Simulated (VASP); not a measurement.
## NiTeSe: equation of state with PBE

NiTeSe:

```
CELL_PARAMETERS angstrom
3.71942 0.00000 0.00000
-1.85971 3.22111 0.00000
0.00000 0.00000 5.15677
ATOMIC_POSITIONS crystal
Te 0.66667 0.33333 0.74931
Se 0.33333 0.66667 0.23782
Ni 0.00000 0.00000 0.01287
```

The cell comes from a database or a generator and needn't be the stable form of this composition.

| Quantity | Value |
| --- | --- |
| Program | VASP 6.6.1 |
| Task | equation of state |
| Functional | PBE |
| Potentials or basis | VASP PAW PBE potentials, release 64 (Te, Se, Ni) |
| Cutoff | 520 eV |
| k mesh | 8 × 8 × 5 |
| Occupations | fermi-dirac, width 0.05 eV |
| Spin | collinear spin, ferromagnetic start |
| Starting moments | [0.0, 0.0, 1.0] μB |
| Further INCAR settings | ALGO = Normal; EDIFF = 1e-07; NBANDS = 22 |

```yaml
Equilibrium_volume: 20.94 Å³/atom
Bulk_modulus_at_fixed_shape_and_positions: 85 GPa
Pressure_derivative_of_the_bulk_modulus: 4.8
```

Energy against volume, from the lowest point:
```csv
volume (Å³/atom),energy (meV/atom)
19.358,36.89
19.770,19.34
20.182,7.76
20.594,1.50
21.006,0.00
21.418,2.74
21.829,9.26
```

All runs of the series together: 14 min on 1 thread of Intel(R) Xeon(R) Platinum 8488C (Sapphire Rapids), on a shared host.

Caveat: the cell was scaled at fixed shape and fractional positions, which overstates the stiffness of a crystal with free parameters, most of all of layers and chains. Spin-orbit coupling is left out, which matters for the levels of Te.
